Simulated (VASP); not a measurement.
**MgO (Periclase): dielectric tensor by level**

Wanted: eps infinity of MgO (Periclase), and its cost. The cell is of the rock-salt type, one of the forms listed for this formula. The start is a cell from a database of measured crystal structures.

Program: VASP 6.6.1. Level of theory: LDA; plane waves and PAW (Mg, O), in the first sound run; inputs show where later runs differ. Results are calculated unless marked as measured.

**What experiment says.**

“Infrared Optical Properties of Ferropericlase (Mg1-xFexO): Experiment and Theory” (2007, arxiv:0704.2267) reports for MgO, rocksalt, by infrared reflectance, oscillator fit (wedged single crystal slab, 295 K): ε∞ (high-frequency dielectric constant) 2.95 ± 0.1.

The database entry behind the starting cell differs from later determinations by our own check (about 0.1 % long), so it need not match the best structure at ambient conditions.

**1. The starting structure**

Symmetry: Fm-3m, No. 225, cubic system. The conventional cell has a = 4.217 Å, b = 4.217 Å, c = 4.217 Å, α = 90.00°, β = 90.00°, γ = 90.00°. Nearest to Mg lie 6 O at 2.11 Å. O has 6 Mg at 2.11 Å nearest. Farther neighbours and most contacts between anions are not listed.

**2. Ground state**

Linear response needs an insulator, so the gap is checked first.

Input file INCAR:

```
SYSTEM = MgO
PREC = Accurate
ENCUT = 520
EDIFF = 1E-07
NELM = 100
ISMEAR = 0
SIGMA = 0.01
LREAL = .FALSE.
ALGO = Normal
GGA = CA
NBANDS = 10
LORBIT = 11
LWAVE = .FALSE.
LCHARG = .FALSE.
KPAR = 4
```

Input file POSCAR:

```
MgO
1.0
    0.0000000000      2.1085000000      2.1085000000
    2.1085000000      0.0000000000      2.1085000000
    2.1085000000      2.1085000000      0.0000000000
Mg O
1 1
Direct
    0.0000000000      0.0000000000      0.0000000000
    0.5000000000      0.5000000000      0.5000000000
```

Input file KPOINTS:

```
Automatic mesh
0
Gamma
12 12 12
0 0 0
```

The projector-augmented-wave data sets are Mg and O (PBE family, release 64).

On the command line:

```bash
$ mpirun -np 4 vasp_std
```

Log:

```text
[banner, memory and clock lines left out]
running    4 mpi-ranks, on    1 nodes
 distrk:  each k-point on    1 cores,    4 groups
 distr:  one band on    1 cores,    1 groups

 POSCAR found type information on POSCAR MgO
 POSCAR found :  2 types and       2 ions
|                                                                             |
|               ----> ADVICE to this user running VASP <----                  |
|                                                                             |
|     You enforced a specific xc type in the INCAR file but a different       |
|     [... a line on the potential file left out ...]
|     I HOPE YOU KNOW WHAT YOU ARE DOING!                                     |
|                                                                             |

 LDA part: xc-table for (Slater(with rela. corr.)+CA(PZ))
 , standard interpolation
 POSCAR, INCAR and KPOINTS ok, starting setup
 FFT: planning ... GRIDC
 FFT: planning ... GRID_SOFT
 FFT: planning ... GRID
 WAVECAR not read
 entering main loop
       N       E                     dE             d eps       ncg     rms          rms(c)
DAV:   1     0.130634331325E+02    0.13063E+02   -0.45435E+03  1616   0.709E+02
DAV:   2    -0.141033171350E+02   -0.27167E+02   -0.26677E+02  1632   0.140E+02
DAV:   3    -0.147248770916E+02   -0.62156E+00   -0.62104E+00  1702   0.191E+01
DAV:   4    -0.147262973364E+02   -0.14202E-02   -0.14202E-02  1602   0.103E+00
DAV:   5    -0.147263016972E+02   -0.43608E-05   -0.43608E-05  1608   0.568E-02    0.664E+00
DAV:   6    -0.133672539326E+02    0.13590E+01   -0.81847E+00  1466   0.167E+01    0.224E+00
DAV:   7    -0.133295180653E+02    0.37736E-01   -0.58599E-02  1546   0.226E+00    0.127E+00
DAV:   8    -0.133070678110E+02    0.22450E-01   -0.28358E-02  1462   0.186E+00    0.195E-01
DAV:   9    -0.133068762265E+02    0.19158E-03   -0.18374E-04  1652   0.112E-01    0.135E-01
DAV:  10    -0.133067451023E+02    0.13112E-03   -0.31799E-04  1522   0.165E-01    0.806E-03
DAV:  11    -0.133067443844E+02    0.71794E-06   -0.38709E-06  1564   0.115E-02    0.312E-03
DAV:  12    -0.133067443966E+02   -0.12275E-07   -0.12992E-07  1240   0.266E-03
   1 F= -.13306744E+02 E0= -.13306744E+02  d E =-.159440-103
```

Elapsed: 8.8 s, on 4 MPI ranks of AMD EPYC 7R43, shared host; peak memory 0.43 GiB; 32 s of CPU time.

The logs omit lines about the potential files and the build; timing stands in the text.

Parts of OUTCAR (step 2):

```text
ion  position               nearest neighbor table
   1  0.000  0.000  0.000-   2 2.11   2 2.11   2 2.11   2 2.11   2 2.11   2 2.11
   2  0.500  0.500  0.500-   1 2.11   1 2.11   1 2.11   1 2.11   1 2.11   1 2.11

  LATTYP: Found a face centered cubic cell.
 ALAT       =     4.2170000000

 Subroutine GETGRP returns: Found 48 space group operations
 (whereof 48 operations were pure point group operations)

The static configuration has the point symmetry O_h .

 Found     72 irreducible k-points:

   k-points           NKPTS =     72   k-points in BZ     NKDIM =     72   number of bands    NBANDS=     10

   dimension x,y,z NGX =    24 NGY =   24 NGZ =   24
   dimension x,y,z NGXF=    48 NGYF=   48 NGZF=   48

   ENCUT  =  520.0 eV  38.22 Ry    6.18 a.u.   5.54  5.54  5.54*2*pi/ulx,y,z

   NELECT =       8.0000    total number of electrons

 k-points in reciprocal lattice and weights: Automatic mesh
   0.00000000  0.00000000  0.00000000       0.001
   0.08333333  0.00000000  0.00000000       0.005
   0.16666667  0.00000000  0.00000000       0.005
   0.25000000  0.00000000  0.00000000       0.005
   0.33333333  0.00000000  0.00000000       0.005
   0.41666667  0.00000000  0.00000000       0.005
   0.50000000  0.00000000  0.00000000       0.002
   0.08333333  0.08333333  0.00000000       0.003
   0.16666667  0.08333333  0.00000000       0.014
[...]
-0.33333333  0.50000000  0.16666667       0.007
  -0.25000000  0.50000000  0.25000000       0.003

 average (electrostatic) potential at core
       1 -34.4822       2 -69.5293

 E-fermi :   2.9468

 k-point     1 :       0.0000    0.0000    0.0000
  band No.  band energies     occupation
      1     -14.1829      2.00000
      2       2.7960      2.00000
      3       2.7960      2.00000
      4       2.7960      2.00000
      5       7.4393      0.00000
      6      18.3079      0.00000
      7      18.3079      0.00000
      8      18.3079      0.00000
      9      22.3108      0.00000
    ...

 k-point     2 :       0.0833    0.0000    0.0000
  band No.  band energies     occupation
      1     -14.1064      2.00000
      2       2.3207      2.00000
      3       2.7477      2.00000
      4       2.7477      2.00000
      5       7.8917      0.00000
      6      17.3687      0.00000
      7      18.4775      0.00000
      8      18.4775      0.00000
      9      23.3949      0.00000
    ...

 k-point     3 :       0.1667    0.0000    0.0000
  band No.  band energies     occupation
      1     -13.8892      2.00000
      2       1.2732      2.00000
      3       2.6189      2.00000
      4       2.6189      2.00000
      5       8.8451      0.00000
      6      16.0148      0.00000
      7      18.8761      0.00000
      8      18.8761      0.00000
      9      22.6637      0.00000
    ...

  Total       -0.7503735     -0.7503735     -0.7503735      0.0000000      0.0000000      0.0000000
  in kB      -64.1264615    -64.1264615    -64.1264615      0.0000000      0.0000000      0.0000000
  external PRESSURE =     -64.1264615 kB  Pullay stress =       0.0000000 kB

  energy-cutoff  :      520.00
  volume of cell :       18.75
      direct lattice vectors                 reciprocal lattice vectors
     0.000000000  2.108500000  2.108500000    -0.237135404  0.237135404  0.237135404
     2.108500000  0.000000000  2.108500000     0.237135404 -0.237135404  0.237135404
     2.108500000  2.108500000  0.000000000     0.237135404  0.237135404 -0.237135404

 POSITION                                       TOTAL-FORCE (eV/Angst)
 -----------------------------------------------------------------------------------
      0.00000      0.00000      0.00000        -0.000000      0.000000     -0.000000
      2.10850      2.10850      2.10850         0.000000     -0.000000      0.000000
 -----------------------------------------------------------------------------------
    total drift:                               -0.000000     -0.000000      0.000000

  FREE ENERGIE OF THE ION-ELECTRON SYSTEM (eV)
  ---------------------------------------------------
  free  energy   TOTEN  =       -13.3067443966 eV

  energy  without entropy=      -13.3067443966  energy(sigma->0) =      -13.30674440

 total charge
# of ion       s       p       d       tot
------------------------------------------
    1        0.152   0.183   0.082   0.416
    2        1.528   3.532   0.000   5.060
--------------------------------------------------
tot          1.680   3.715   0.082   5.477

[... 3 further parts left out ...]
```

The gap is read on the k-mesh alone, so it is an upper bound where the band edges lie off the mesh. The PAW data sets were made with PBE, though LDA sets exist; this is a small mismatch.

This step gave:

```yaml
free_energy_toten: -13.31 eV
fermi_energy: 2.947 eV
pressure: -6.413 GPa
gap_on_the_k_mesh: 4.643 eV
least_direct_gap_on_the_k_mesh: 4.643 eV
```

The cell has a gap of 4.64 eV on this mesh and a pressure of -6.4 GPa, which holds the misfit of the given cell and coordinates with this functional, and any error of cutoff, mesh and data sets.

**3. DFPT at LDA**

Perturbation theory (LEPSILON) gives the dielectric tensor with local fields, and the Born charges.

Input file INCAR:

```
SYSTEM = MgO
PREC = Accurate
ENCUT = 520
EDIFF = 1E-08
NELM = 100
ISMEAR = 0
SIGMA = 0.01
LREAL = .FALSE.
ALGO = Normal
GGA = CA
NBANDS = 10
LWAVE = .FALSE.
LCHARG = .FALSE.
KPAR = 4
LEPSILON = .TRUE.
```

POSCAR is that of step 2.

KPOINTS is that of step 2.

On the command line:

```bash
$ mpirun -np 4 vasp_std
```

Log:

```text
[banner, memory and clock lines left out]
running    4 mpi-ranks, on    1 nodes
 distrk:  each k-point on    1 cores,    4 groups
 distr:  one band on    1 cores,    1 groups

 POSCAR found type information on POSCAR MgO
 POSCAR found :  2 types and       2 ions
 [... a notice as in an earlier step ...]

 LDA part: xc-table for (Slater(with rela. corr.)+CA(PZ))
 , standard interpolation
 POSCAR, INCAR and KPOINTS ok, starting setup
 FFT: planning ... GRIDC
 FFT: planning ... GRID_SOFT
 FFT: planning ... GRID
 WAVECAR not read
 entering main loop
       N       E                     dE             d eps       ncg     rms          rms(c)
[... 11 cycles as in an earlier step ...]
DAV:  12    -0.133067443967E+02   -0.12368E-07   -0.13098E-07  1590   0.266E-03    0.683E-04
DAV:  13    -0.133067443946E+02    0.21101E-08   -0.48549E-09   862   0.802E-04
   1 F= -.13306744E+02 E0= -.13306744E+02  d E =-.168688-103
 Linear response reoptimize wavefunctions to high precision
DAV:   1    -0.133067443954E+02   -0.76648E-09   -0.16214E-10   946   0.132E-04
DAV:   2    -0.133067443954E+02   -0.15916E-11   -0.12101E-11   806   0.326E-05
 Linear response G [H, r] |phi>, progress :
  Direction:   1
       N       E                     dE             d eps       ncg     rms
RMM:   1    -0.320842913083E+02   -0.32084E+02    0.11539E+01  3190   0.500E+01
RMM:   2    -0.303640712343E+02    0.17202E+01   -0.67725E-01  2297   0.680E+00
RMM:   3    -0.303668528378E+02   -0.27816E-02   -0.43645E-03  2408   0.427E-01
RMM:   4    -0.303669108654E+02   -0.58028E-04   -0.49699E-05  2575   0.354E-02
RMM:   5    -0.303669112653E+02   -0.39991E-06   -0.38644E-07  2627   0.306E-03
RMM:   6    -0.303669112697E+02   -0.43850E-08   -0.60182E-08  2483   0.317E-04
 Linear response G [H, r] |phi>, progress :
  Direction:   2
       N       E                     dE             d eps       ncg     rms
RMM:   1    -0.305712970411E+02   -0.30571E+02    0.14326E+01  3165   0.494E+01
RMM:   2    -0.301533991991E+02    0.41790E+00   -0.71957E-01  2298   0.705E+00
RMM:   3    -0.301561713292E+02   -0.27721E-02   -0.39615E-03  2397   0.425E-01
RMM:   4    -0.301562259305E+02   -0.54601E-04   -0.54618E-05  2574   0.368E-02
RMM:   5    -0.301562264127E+02   -0.48217E-06   -0.31600E-07  2617   0.332E-03
RMM:   6    -0.301562264169E+02   -0.42513E-08    0.60459E-08  2484   0.334E-04
 Linear response G [H, r] |phi>, progress :
  Direction:   3
       N       E                     dE             d eps       ncg     rms
RMM:   1    -0.273159363202E+02   -0.27316E+02    0.56009E+01  3054   0.488E+01
RMM:   2    -0.256627097324E+02    0.16532E+01   -0.50416E-01  2253   0.577E+00
RMM:   3    -0.256642994003E+02   -0.15897E-02   -0.26137E-03  2359   0.344E-01
RMM:   4    -0.256643379856E+02   -0.38585E-04   -0.50235E-05  2476   0.320E-02
RMM:   5    -0.256643385030E+02   -0.51742E-06   -0.32634E-07  2508   0.290E-03
RMM:   6    -0.256643385111E+02   -0.80437E-08   -0.39513E-09  2291   0.299E-04
 Linear response to external field (no local field effect), progress :
  Direction:   1
       N       E                     dE             d eps       ncg     rms          rms(c)
RMM:   1    -0.133009373497E+00   -0.13301E+00   -0.41549E-01  3210   0.179E+00
RMM:   2    -0.133417063576E+00   -0.40769E-03   -0.99092E-04  2270   0.218E-01
RMM:   3    -0.133421103879E+00   -0.40403E-05   -0.29711E-06  2357   0.121E-02
RMM:   4    -0.133421119786E+00   -0.15907E-07   -0.16045E-08  2340   0.903E-04
RMM:   5    -0.133421119860E+00   -0.74108E-10   -0.12384E-10  1904   0.774E-05
 change of polarisation eV/A/(eV/A) component  1 :     0.267     0.086     0.024
 dielectric tensor                  component  1 :     3.576     0.832     0.236
 Linear response to external field (no local field effect), progress :
  Direction:   2
       N       E                     dE             d eps       ncg     rms          rms(c)
RMM:   1    -0.134764201007E+00   -0.13476E+00   -0.43113E-01  3157   0.178E+00
RMM:   2    -0.135238529551E+00   -0.47433E-03   -0.10606E-03  2253   0.221E-01
RMM:   3    -0.135244007287E+00   -0.54777E-05   -0.37673E-06  2357   0.132E-02
RMM:   4    -0.135244030924E+00   -0.23637E-07   -0.20928E-08  2358   0.100E-03
RMM:   5    -0.135244031069E+00   -0.14439E-09   -0.14740E-10  1937   0.873E-05
 change of polarisation eV/A/(eV/A) component  2 :     0.086     0.270    -0.041
 dielectric tensor                  component  2 :     0.832     3.611    -0.397
 Linear response to external field (no local field effect), progress :
  Direction:   3
       N       E                     dE             d eps       ncg     rms          rms(c)
RMM:   1    -0.822569266543E-01   -0.82257E-01   -0.21288E-01  3122   0.138E+00
RMM:   2    -0.828346962843E-01   -0.57777E-03   -0.61579E-04  2262   0.163E-01
RMM:   3    -0.828370384063E-01   -0.23421E-05   -0.19269E-06  2319   0.906E-03
RMM:   4    -0.828370492464E-01   -0.10840E-07   -0.11078E-08  2234   0.703E-04
RMM:   5    -0.828370493133E-01   -0.66970E-10   -0.75253E-11  1769   0.631E-05
 change of polarisation eV/A/(eV/A) component  3 :     0.024    -0.041     0.166
 dielectric tensor                  component  3 :     0.236    -0.397     2.599
 Linear response to external field, progress :
  Direction:   1
       N       E                     dE             d eps       ncg     rms          rms(c)
RMM:   1    -0.116770744111E+00   -0.11677E+00   -0.35411E-01  7109   0.165E+00
RMM:   2    -0.117163415481E+00   -0.39267E-03   -0.88187E-04  5097   0.199E-01    0.539E-01
RMM:   3    -0.114324471878E+00    0.28389E-02   -0.12427E-03  5072   0.267E-01    0.315E-01
RMM:   4    -0.118571754085E+00   -0.42473E-02   -0.21754E-03  5063   0.365E-01    0.253E-02
RMM:   5    -0.118926450701E+00   -0.35470E-03   -0.18538E-05  5339   0.381E-02    0.491E-03
RMM:   6    -0.118986676854E+00   -0.60226E-04   -0.10247E-07  5484   0.281E-03    0.196E-03
RMM:   7    -0.118995773281E+00   -0.90964E-05   -0.40907E-08  5313   0.159E-03    0.142E-04
RMM:   8    -0.118996672775E+00   -0.89949E-06   -0.83356E-10  5231   0.238E-04    0.437E-05
RMM:   9    -0.118996693774E+00   -0.20999E-07   -0.42658E-12  3361   0.366E-05    0.799E-06
 change of polarisation eV/A/(eV/A) component  1 :     0.222     0.046     0.017
 dielectric tensor                  component  1 :     3.145     0.448     0.162
 Linear response to external field, progress :
  Direction:   2
       N       E                     dE             d eps       ncg     rms          rms(c)
RMM:   1    -0.116639666173E+00   -0.11664E+00   -0.35279E-01  7135   0.165E+00
RMM:   2    -0.117163439477E+00   -0.52377E-03   -0.89199E-04  5102   0.201E-01    0.539E-01
RMM:   3    -0.114324614304E+00    0.28388E-02   -0.12423E-03  5074   0.267E-01    0.315E-01
RMM:   4    -0.118571671868E+00   -0.42471E-02   -0.21751E-03  5067   0.365E-01    0.253E-02
RMM:   5    -0.118926509253E+00   -0.35484E-03   -0.18505E-05  5341   0.380E-02    0.491E-03
RMM:   6    -0.118986759694E+00   -0.60250E-04   -0.10223E-07  5481   0.280E-03    0.196E-03
RMM:   7    -0.118995782124E+00   -0.90224E-05   -0.40894E-08  5309   0.159E-03    0.145E-04
RMM:   8    -0.118996651267E+00   -0.86914E-06   -0.88014E-10  5263   0.245E-04    0.442E-05
RMM:   9    -0.118996663739E+00   -0.12472E-07   -0.75033E-12  3352   0.372E-05    0.802E-06
 change of polarisation eV/A/(eV/A) component  2 :     0.036     0.222    -0.003
 dielectric tensor                  component  2 :     0.345     3.145    -0.028
 Linear response to external field, progress :
  Direction:   3
       N       E                     dE             d eps       ncg     rms          rms(c)
RMM:   1    -0.116620091617E+00   -0.11662E+00   -0.35260E-01  7133   0.165E+00
RMM:   2    -0.117163438594E+00   -0.54335E-03   -0.89352E-04  5102   0.201E-01    0.539E-01
RMM:   3    -0.114324504289E+00    0.28389E-02   -0.12426E-03  5074   0.267E-01    0.315E-01
RMM:   4    -0.118571775952E+00   -0.42473E-02   -0.21758E-03  5068   0.365E-01    0.253E-02
RMM:   5    -0.118926558179E+00   -0.35478E-03   -0.18547E-05  5339   0.381E-02    0.491E-03
RMM:   6    -0.118986712361E+00   -0.60154E-04   -0.10214E-07  5486   0.280E-03    0.196E-03
RMM:   7    -0.118995808079E+00   -0.90957E-05   -0.40866E-08  5306   0.159E-03    0.144E-04
RMM:   8    -0.118996588384E+00   -0.78030E-06   -0.86480E-10  5284   0.244E-04    0.442E-05
RMM:   9    -0.118996657144E+00   -0.68761E-07   -0.73489E-12  3359   0.371E-05    0.804E-06
 change of polarisation eV/A/(eV/A) component  3 :     0.005     0.026     0.222
 dielectric tensor                  component  3 :     0.045     0.247     3.145
 Born effective charges drift removed
```

It took 81 s on 4 MPI ranks; peak memory 0.7 GiB; 5.3 min of CPU time.

OUTCAR, selected parts (step 3):

```text
The static configuration has the point symmetry O_h .

 Found     72 irreducible k-points:

   NELECT =       8.0000    total number of electrons

  Total       -0.7502293     -0.7502293     -0.7502293      0.0000000     -0.0000000      0.0000000
  in kB      -64.1141342    -64.1141342    -64.1141342      0.0000000     -0.0000000      0.0000000
  external PRESSURE =     -64.1141342 kB  Pullay stress =       0.0000000 kB

 POSITION                                       TOTAL-FORCE (eV/Angst)
 -----------------------------------------------------------------------------------
      0.00000      0.00000      0.00000         0.000000     -0.000000      0.000000
      2.10850      2.10850      2.10850        -0.000000      0.000000     -0.000000
 -----------------------------------------------------------------------------------
    total drift:                               -0.000000     -0.000000      0.000000

 MACROSCOPIC STATIC DIELECTRIC TENSOR (including local field effects in DFT)
 ------------------------------------------------------
           3.144906     0.000000    -0.000000
           0.000000     3.144906     0.000000
          -0.000000     0.000000     3.144906
 ------------------------------------------------------

 PIEZOELECTRIC TENSOR (including local field effects)  for field in x, y, z        (C/m^2)
          XX          YY          ZZ          XY          YZ          ZX
  --------------------------------------------------------------------------------
  x     0.00000     0.00000     0.00000     0.00000     0.00000     0.00000
  y     0.00000     0.00000     0.00000     0.00000     0.00000     0.00000
  z     0.00000     0.00000     0.00000     0.00000     0.00000     0.00000

 BORN EFFECTIVE CHARGES (including local field effects) (in |e|, cummulative output)
 ---------------------------------------------------------------------------------
 ion    1
    1     1.96680     0.00000     0.00000
    2    -0.00000     1.96680     0.00000
    3     0.00000     0.00000     1.96680
 ion    2
    1    -1.96680    -0.00000     0.00000
    2     0.00000    -1.96680     0.00000
    3     0.00000     0.00000    -1.96680

[... 8 parts as in an earlier step ...]

[... 1 further part left out ...]
```

Energies printed during the response cycles are not total energies of the cell.

Numbers from this step:

```yaml
pressure: -6.411 GPa
```

Electronic dielectric tensor with local fields:

```
3.14 0.00 0.00
0.00 3.14 0.00
0.00 0.00 3.14
```

Born effective charge (e), principal values of the symmetric part by kind of site:

```
atom  atoms with these values    low  middle   high   mean
 Mg1                        1   1.97    1.97   1.97   1.97
  O2                        1  -1.97   -1.97  -1.97  -1.97
```

In full for Mg1:

```
1.97 0.00 0.00
0.00 1.97 0.00
0.00 0.00 1.97
```

The mean electronic (clamped-ion) dielectric constant is 3.14.

[end of part 1 of 3]

[Lines on the potential files, build, host, timing and source positions are cut from VASP's logs without a mark.]

[Logs are printed without paths, hosts, clocks, repeated set-up lines and the standing remarks that a program may print on its own settings, such as how far it seeks lower states.]

[Hosts, paths, dates, database ids (printed as entryN), source tags and the programs' standing remarks are cut or masked in the printed files.]
